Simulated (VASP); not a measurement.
# NaBH4 (Pnma) in VASP: electric field gradients with r2SCAN

Aim: the electric field gradients of NaBH4 with r2SCAN.

All numbers are computed with VASP 6.6.1; they aren't measurements. Logs are shortened: lines on timing, memory, paths and dates and some standing lists are left out, and cuts for length are marked.

**1. The cell of the first run**

Symmetry: Pnma, No. 62, orthorhombic system. Conventional cell: a = 8.150 Å, b = 4.401 Å, c = 6.036 Å, α = 90.00°, β = 90.00°, γ = 90.00°. Within 3.2 Å of Na (site symmetry m) lie 12 H at 2.39 to 2.67 Å and 6 B at 2.99 to 3.04 Å. B (site symmetry m) has 4 H at 1.22 to 1.23 Å within 1.6 Å. Within 1.6 Å of H (site symmetry m) lie 1 B at 1.22 Å. H (site symmetry m) has 1 B at 1.22 Å within 1.6 Å. Within 1.6 Å of H (site symmetry 1) lie 1 B at 1.23 Å.

**2. Electric field gradients, r2SCAN**

File POSCAR:

```
NaBH4
1.0
    8.1502180000      0.0000000000      0.0000000000
    0.0000000000      4.4011150000      0.0000000000
    0.0000000000      0.0000000000      6.0364590000
Na B H
4 4 16
Direct
    0.6402420000      0.2500000000      0.2681960000
    0.1402420000      0.2500000000      0.2318040000
    0.3597580000      0.7500000000      0.7318040000
    0.8597580000      0.7500000000      0.7681960000
    0.1058050000      0.2500000000      0.7300990000
    0.6058050000      0.2500000000      0.7699010000
    0.8941950000      0.7500000000      0.2699010000
    0.3941950000      0.7500000000      0.2300990000
    0.9803770000      0.2500000000      0.6187470000
    0.4803770000      0.2500000000      0.8812530000
    0.0196230000      0.7500000000      0.3812530000
    0.5196230000      0.7500000000      0.1187470000
    0.2268320000      0.2500000000      0.6098000000
    0.7268320000      0.2500000000      0.8902000000
    0.7731680000      0.7500000000      0.3902000000
    0.2731680000      0.7500000000      0.1098000000
    0.8900580000      0.9762930000      0.1509710000
    0.3900580000      0.5237070000      0.3490290000
    0.1099420000      0.4762930000      0.8490290000
    0.6099420000      0.0237070000      0.6509710000
    0.1099420000      0.0237070000      0.8490290000
    0.6099420000      0.4762930000      0.6509710000
    0.8900580000      0.5237070000      0.1509710000
    0.3900580000      0.9762930000      0.3490290000
```

File INCAR.step1:

```
SYSTEM = NaBH4
  PREC = Accurate
  ENCUT = 520
  ISMEAR = -1
  SIGMA = 0.02
  LREAL = Auto
  LASPH = .True.
  NELM = 100
  NBANDS = 46
  GGA = PE
  ALGO = Normal
  EDIFF = 1E-4
  LWAVE = .True.
  LCHARG = .False.
```

File INCAR.step2:

```
SYSTEM = NaBH4
  PREC = Accurate
  ENCUT = 520
  EDIFF = 1E-8
  ISMEAR = -1
  SIGMA = 0.02
  LREAL = Auto
  LASPH = .True.
  NELM = 100
  ALGO = Normal
  ISIF = 2
  LWAVE = .False.
  LCHARG = .False.
  METAGGA = R2SCAN
  LMIXTAU = .True.
  LEFG = .True.
  NBANDS = 46
  ISTART = 1
```

File KPOINTS:

```
Automatic mesh
0
Gamma
  4 6 5
  0 0 0
```

Potentials or basis: VASP PAW PBE potentials, release 64 (Na_pv, B, H).

Started as:

```sh
cat potpaw_PBE.64/Na_pv/POTCAR potpaw_PBE.64/B/POTCAR potpaw_PBE.64/H/POTCAR > POTCAR
cp INCAR.step1 INCAR
mpirun -np 1 vasp_std > vasp.out
cp INCAR.step2 INCAR
mpirun -np 1 vasp_std > vasp.out
```

OUTCAR:

```text
SYSTEM = NaBH4
   PREC = Accurate
   ENCUT = 520
   EDIFF = 1E-8
   ISMEAR = -1
   LREAL = Auto
   LASPH = .True.
   NELM = 100
   ISIF = 2
   METAGGA = R2SCAN
   ISTART = 1

 ion  position               nearest neighbor table
   1  0.640  0.250  0.268-
   2  0.140  0.250  0.232-
   3  0.360  0.750  0.732-
   4  0.860  0.750  0.768-
   5  0.106  0.250  0.730-   9 1.22  13 1.22  19 1.23  21 1.23
   6  0.606  0.250  0.770-  10 1.22  14 1.22  20 1.23  22 1.23
   7  0.894  0.750  0.270-  11 1.22  15 1.22  17 1.23  23 1.23
   8  0.394  0.750  0.230-  12 1.22  16 1.22  18 1.23  24 1.23
   9  0.980  0.250  0.619-   5 1.22
  10  0.480  0.250  0.881-   6 1.22
  11  0.020  0.750  0.381-   7 1.22
  12  0.520  0.750  0.119-   8 1.22
  13  0.227  0.250  0.610-   5 1.22
  14  0.727  0.250  0.890-   6 1.22
[... 8 lines left out ...]
  23  0.890  0.524  0.151-   7 1.23
  24  0.390  0.976  0.349-   8 1.23

  LATTYP: Found a simple orthorhombic cell.
 ALAT       =     4.4011150000
 B/A-ratio  =     1.3715749304
 C/A-ratio  =     1.8518529963

  Lattice vectors:

 A1 = (   0.0000000000,   4.4011150000,   0.0000000000)
 A2 = (   0.0000000000,   0.0000000000,   6.0364590000)
 A3 = (   8.1502180000,   0.0000000000,   0.0000000000)

Analysis of symmetry for initial positions (statically):
=====================================================================
 Subroutine PRICEL returns:
 Original cell was already a primitive cell.

 Routine SETGRP: Setting up the symmetry group for a
 simple orthorhombic supercell.

 Subroutine GETGRP returns: Found  8 space group operations
 (whereof  2 operations were pure point group operations)
 out of a pool of  8 trial point group operations.

The static configuration has the point symmetry S_2 .
 The point group associated with its full space group is D_2h.

Analysis of symmetry for dynamics (positions and initial velocities):
=====================================================================
 Subroutine PRICEL returns:
 Original cell was already a primitive cell.

 Routine SETGRP: Setting up the symmetry group for a
 simple orthorhombic supercell.

 Subroutine GETGRP returns: Found  8 space group operations
 (whereof  2 operations were pure point group operations)
 out of a pool of  8 trial point group operations.

The dynamic configuration has the point symmetry S_2 .
 The point group associated with its full space group is D_2h.

 Subroutine INISYM returns: Found  8 space group operations
 (whereof  2 operations are pure point group operations),
 and found     1 'primitive' translations

----------------------------------------------------------------------------------------

                                     Primitive cell

  volume of cell :     216.5281

  direct lattice vectors                    reciprocal lattice vectors
     8.150218000  0.000000000  0.000000000     0.122696105  0.000000000  0.000000000
     0.000000000  4.401115000  0.000000000     0.000000000  0.227215149  0.000000000
     0.000000000  0.000000000  6.036459000     0.000000000  0.000000000  0.165660033

  length of vectors
     8.150218000  4.401115000  6.036459000     0.122696105  0.227215149  0.165660033

  position of ions in fractional coordinates (direct lattice)
     0.640242000  0.250000000  0.268196000
     0.140242000  0.250000000  0.231804000
     0.359758000  0.750000000  0.731804000
     0.859758000  0.750000000  0.768196000
     0.105805000  0.250000000  0.730099000
     0.605805000  0.250000000  0.769901000
[... 16 lines left out ...]
     0.890058000  0.523707000  0.150971000
     0.390058000  0.976293000  0.349029000

  ion indices of the primitive-cell ions
   primitive index   ion index
                 1           1
                 2           2
[... 94 lines left out ...]
   EDIFF  = 0.1E-07   stopping-criterion for ELM
   LREAL  =      T    real-space projection
   EDIFFG = 0.1E-06   stopping-criterion for IOM
   NSW    =      0    number of steps for IOM
   IBRION =     -1    ionic relax: 0-MD 1-quasi-New 2-CG
   NFREE  =      0    steps in history (QN), initial steepest desc. (CG)
   ISIF   =      2    stress and relaxation
   ISYM   =      2    0-nonsym 1-usesym 2-fastsym
   POTIM  = 0.5000    time-step for ionic-motion
   TEBEG  =    0.0;   TEEND  =   0.0 temperature during run
   PSTRESS=    0.0 pullay stress
   NELECT =      56.0000    total number of electrons
   NUPDOWN=      -1.0000    fix difference up-down
   EMIN   =  10.00;   EMAX   =-10.00  energy-range for DOS
   EFERMI =   0.00;   METHOD = LEGACY
   ISMEAR =    -1;   SIGMA  =   0.02  broadening in eV -4-tet -1-fermi 0-gaus
   EFERMI_NEDOS =   21; number of points for ismear=-14 and -15
   IALGO  =     38    algorithm
   IMIX   =      4    mixing-type and parameters
     AMIX     =   0.40;   BMIX     =  1.00
     AMIX_MAG =   1.60;   BMIX_MAG =  1.00
  volume/ion in A,a.u.               =       9.02        60.88
  Fermi-wavevector in a.u.,A,eV,Ry     =   1.043036  1.971053 14.802116  1.087925
  Thomas-Fermi vector in A             =   2.177728
   LORBIT       =      0    0 simple, 1 ext, 2 COOP (PROOUT), +10 PAW based schemes
   METAGGA = R2SCAN    functional components
   LHFCALC =     F    Hartree Fock is set to
   AEXX    =    0.0000 exact exchange contribution
   IVDW    =     0    specifies the selected vdW correction
   LEPSILON=     F    determine dielectric tensor
   LRPA    =     F    only Hartree local field effects (RPA)
 non-spin polarized calculation
  energy-cutoff  :      520.00
  volume of cell :      216.53
 maximum number of plane-waves:      5870
 NGX is ok and might be reduce to    64
   NGX = 31   NGY = 17   NGZ = 23

 number of electron      56.0000007 magnetization

 Free energy of the ion-electron system (eV)
  ---------------------------------------------------
  ext. energy  EPLUGINS =         0.00000000
  ---------------------------------------------------
  free energy    TOTEN  =      -108.07135632 eV

  energy without entropy =     -108.07135632  energy(sigma->0) =     -108.07135632

 E-fermi :  -2.4461     XC(G=0):  -8.4557

 val. band max:       -2.8489557441   @ k =   0.0000   0.0000   0.0000
 cond. band min:       4.0378600453   @ k =   0.0000   0.0000   0.0000
 fundamental gap:      6.8868157894
 Fermi energy:        -2.4461167224

 k-point     1 :       0.0000    0.0000    0.0000
  band No.  band energies     occupation
      1     -24.7374      2.00000
      2     -24.7370      2.00000
      3     -24.7354      2.00000
      4     -24.7317      2.00000
      5     -24.7297      2.00000
      6     -24.7276      2.00000
[... 1021 lines left out ...]
     39       7.1559      0.00000
     40       7.1559      0.00000

 [... further k-points ...]

 [bands above 40 left out]

------------------------ aborting loop because EDIFF is reached ----------------------------------------

  FORCE on cell =-STRESS in cart. coord.  units (eV):
  Direction    XX          YY          ZZ          XY          YZ          ZX
  --------------------------------------------------------------------------------------
  -------------------------------------------------------------------------------------
  Total       -1.2441407     -1.9242215     -1.5062966      0.0000000      0.0000000      0.0000000
  in kB       -9.2058922    -14.2380803    -11.1456883      0.0000000      0.0000000      0.0000000
  external PRESSURE =     -11.5298869 kB  Pullay stress =       0.0000000 kB

 VOLUME and BASIS-vectors are now :
 -----------------------------------------------------------------------------
  energy-cutoff  :      520.00
  volume of cell :      216.53
      direct lattice vectors                 reciprocal lattice vectors
     8.150218000  0.000000000  0.000000000     0.122696105  0.000000000  0.000000000
     0.000000000  4.401115000  0.000000000     0.000000000  0.227215149  0.000000000
     0.000000000  0.000000000  6.036459000     0.000000000  0.000000000  0.165660033

 POSITION                                       TOTAL-FORCE (eV/Angst)
 -----------------------------------------------------------------------------------
      5.21811      1.10028      1.61895        -0.054108     -0.000000     -0.030964
      1.14300      1.10028      1.39928        -0.054108      0.000000      0.030964
      2.93211      3.30084      4.41750         0.054108      0.000000      0.030964
      7.00722      3.30084      4.63718         0.054108     -0.000000     -0.030964
      0.86233      1.10028      4.40721         0.005644     -0.000000      0.043692
      4.93744      1.10028      4.64748         0.005644      0.000000     -0.043692
[... 16 lines left out ...]
      7.25417      2.30489      0.91133        -0.007336      0.087716      0.073435
      3.17906      4.29678      2.10690        -0.007336     -0.087716     -0.073435
 -----------------------------------------------------------------------------------
    total drift:                                0.000000     -0.000000     -0.000000

  FREE ENERGIE OF THE ION-ELECTRON SYSTEM (eV)
  ---------------------------------------------------
  free  energy   TOTEN  =      -108.0713563187 eV

  energy  without entropy=     -108.0713563186  energy(sigma->0) =     -108.07135632

 Electric field gradients (V/A^2)
---------------------------------------------------------------------
 ion       V_xx      V_yy      V_zz      V_xy      V_xz      V_yz
---------------------------------------------------------------------
   1       0.056    -0.685     0.629    -0.000     1.514     0.000
   2       0.056    -0.685     0.629    -0.000    -1.514    -0.000
   3       0.056    -0.685     0.629    -0.000     1.514     0.000
   4       0.056    -0.685     0.629    -0.000    -1.514     0.000
   5      -1.205     1.168     0.037    -0.000    -0.855     0.000
   6      -1.205     1.168     0.037    -0.000     0.855     0.000
[... 16 lines left out ...]
  23      -8.571     8.579    -0.008     0.472     0.451    12.319
  24      -8.571     8.579    -0.008    -0.472    -0.451    12.319
---------------------------------------------------------------------

 Electric field gradients after diagonalization (V/A^2)
 (convention: |V_zz| > |V_xx| > |V_yy|)
----------------------------------------------------------------------
 ion       V_xx      V_yy      V_zz     asymmetry (V_yy - V_xx)/ V_zz
----------------------------------------------------------------------
   1      -1.198    -0.685     1.883       0.272
   2      -1.198    -0.685     1.883       0.272
   3      -1.198    -0.685     1.883       0.272
   4      -1.198    -0.685     1.883       0.272
   5       1.168     0.472    -1.640       0.424
   6       1.168     0.472    -1.640       0.424
[... 16 lines left out ...]
  23      -8.801    -8.546    17.347       0.015
  24      -8.801    -8.546    17.347       0.015
----------------------------------------------------------------------

           NMR quadrupolar parameters

 Cq : quadrupolar parameter    Cq=e*Q*V_zz/h
 eta: asymmetry parameters     (V_yy - V_xx)/ V_zz
 Q  : nuclear electric quadrupole moment in mb (millibarn)
----------------------------------------------------------------------
 ion       Cq(MHz)       eta       Q (mb)
----------------------------------------------------------------------
   1       0.005       0.272       1.000
   2       0.005       0.272       1.000
   3       0.005       0.272       1.000
   4       0.005       0.272       1.000
   5      -0.004       0.424       1.000
   6      -0.004       0.424       1.000
[... 16 lines left out ...]
  23       0.042       0.015       1.000
  24       0.042       0.015       1.000
----------------------------------------------------------------------
```

Run time: 16 min. Hardware: 1 thread of Intel Xeon 6975P-C (Granite Rapids), shared host; peak memory 0.47 GiB.

What came out:

* Free energy: -108.0714 eV
* Pressure: -1.2 GPa
* Largest force: 0.115 eV/Å
* Band gap on the k mesh: 6.89 eV
* Largest electric field gradient by atom: Na +1.9; B -1.6; H +17.8, +17.6, +17.3 (each value once) V/Å²

Forces on the atoms (eV/Å):
```
Na  -0.054  0.000 -0.031
Na  -0.054  0.000  0.031
Na   0.054  0.000  0.031
Na   0.054  0.000 -0.031
B    0.006  0.000  0.044
B    0.006  0.000 -0.044
B   -0.006  0.000 -0.044
B   -0.006  0.000  0.044
H    0.072  0.000  0.072
H    0.072  0.000 -0.072
H   -0.072  0.000 -0.072
H   -0.072  0.000  0.072
H   -0.078  0.000  0.037
H   -0.078  0.000 -0.037
H    0.078  0.000 -0.037
H    0.078  0.000  0.037
H   -0.007 -0.088  0.073
H   -0.007  0.088 -0.073
H    0.007 -0.088 -0.073
H    0.007  0.088  0.073
H    0.007  0.088 -0.073
H    0.007 -0.088  0.073
H   -0.007  0.088  0.073
H   -0.007 -0.088 -0.073
```

Electric field gradients, principal values (V/Å²):
| atom | least | middle | greatest (by size) |
| --- | --- | --- | --- |
| 1 Na | -0.685 | -1.198 | 1.883 |
| 2 Na | -0.685 | -1.198 | 1.883 |
| 3 Na | -0.685 | -1.198 | 1.883 |
| 4 Na | -0.685 | -1.198 | 1.883 |
| 5 B | 0.472 | 1.168 | -1.640 |
| 6 B | 0.472 | 1.168 | -1.640 |
| 7 B | 0.472 | 1.168 | -1.640 |
| 8 B | 0.472 | 1.168 | -1.640 |
| 9 H | -8.787 | -8.964 | 17.751 |
| 10 H | -8.787 | -8.964 | 17.751 |
| 11 H | -8.787 | -8.964 | 17.751 |
| 12 H | -8.787 | -8.964 | 17.751 |
| 13 H | -8.686 | -8.952 | 17.638 |
| 14 H | -8.686 | -8.952 | 17.638 |
| 15 H | -8.686 | -8.952 | 17.638 |
| 16 H | -8.686 | -8.952 | 17.638 |
| 17 H | -8.546 | -8.801 | 17.347 |
| 18 H | -8.546 | -8.801 | 17.347 |
| 19 H | -8.546 | -8.801 | 17.347 |
| 20 H | -8.546 | -8.801 | 17.347 |
| 21 H | -8.546 | -8.801 | 17.347 |
| 22 H | -8.546 | -8.801 | 17.347 |
| 23 H | -8.546 | -8.801 | 17.347 |
| 24 H | -8.546 | -8.801 | 17.347 |

Caveat: without QUAD_EFG the Cq values of the log hold for a quadrupole moment of 1 mb, not for the nuclei; the PAW data sets were made with another functional, which shifts forces and pressure a little. A k mesh can miss the band edges.
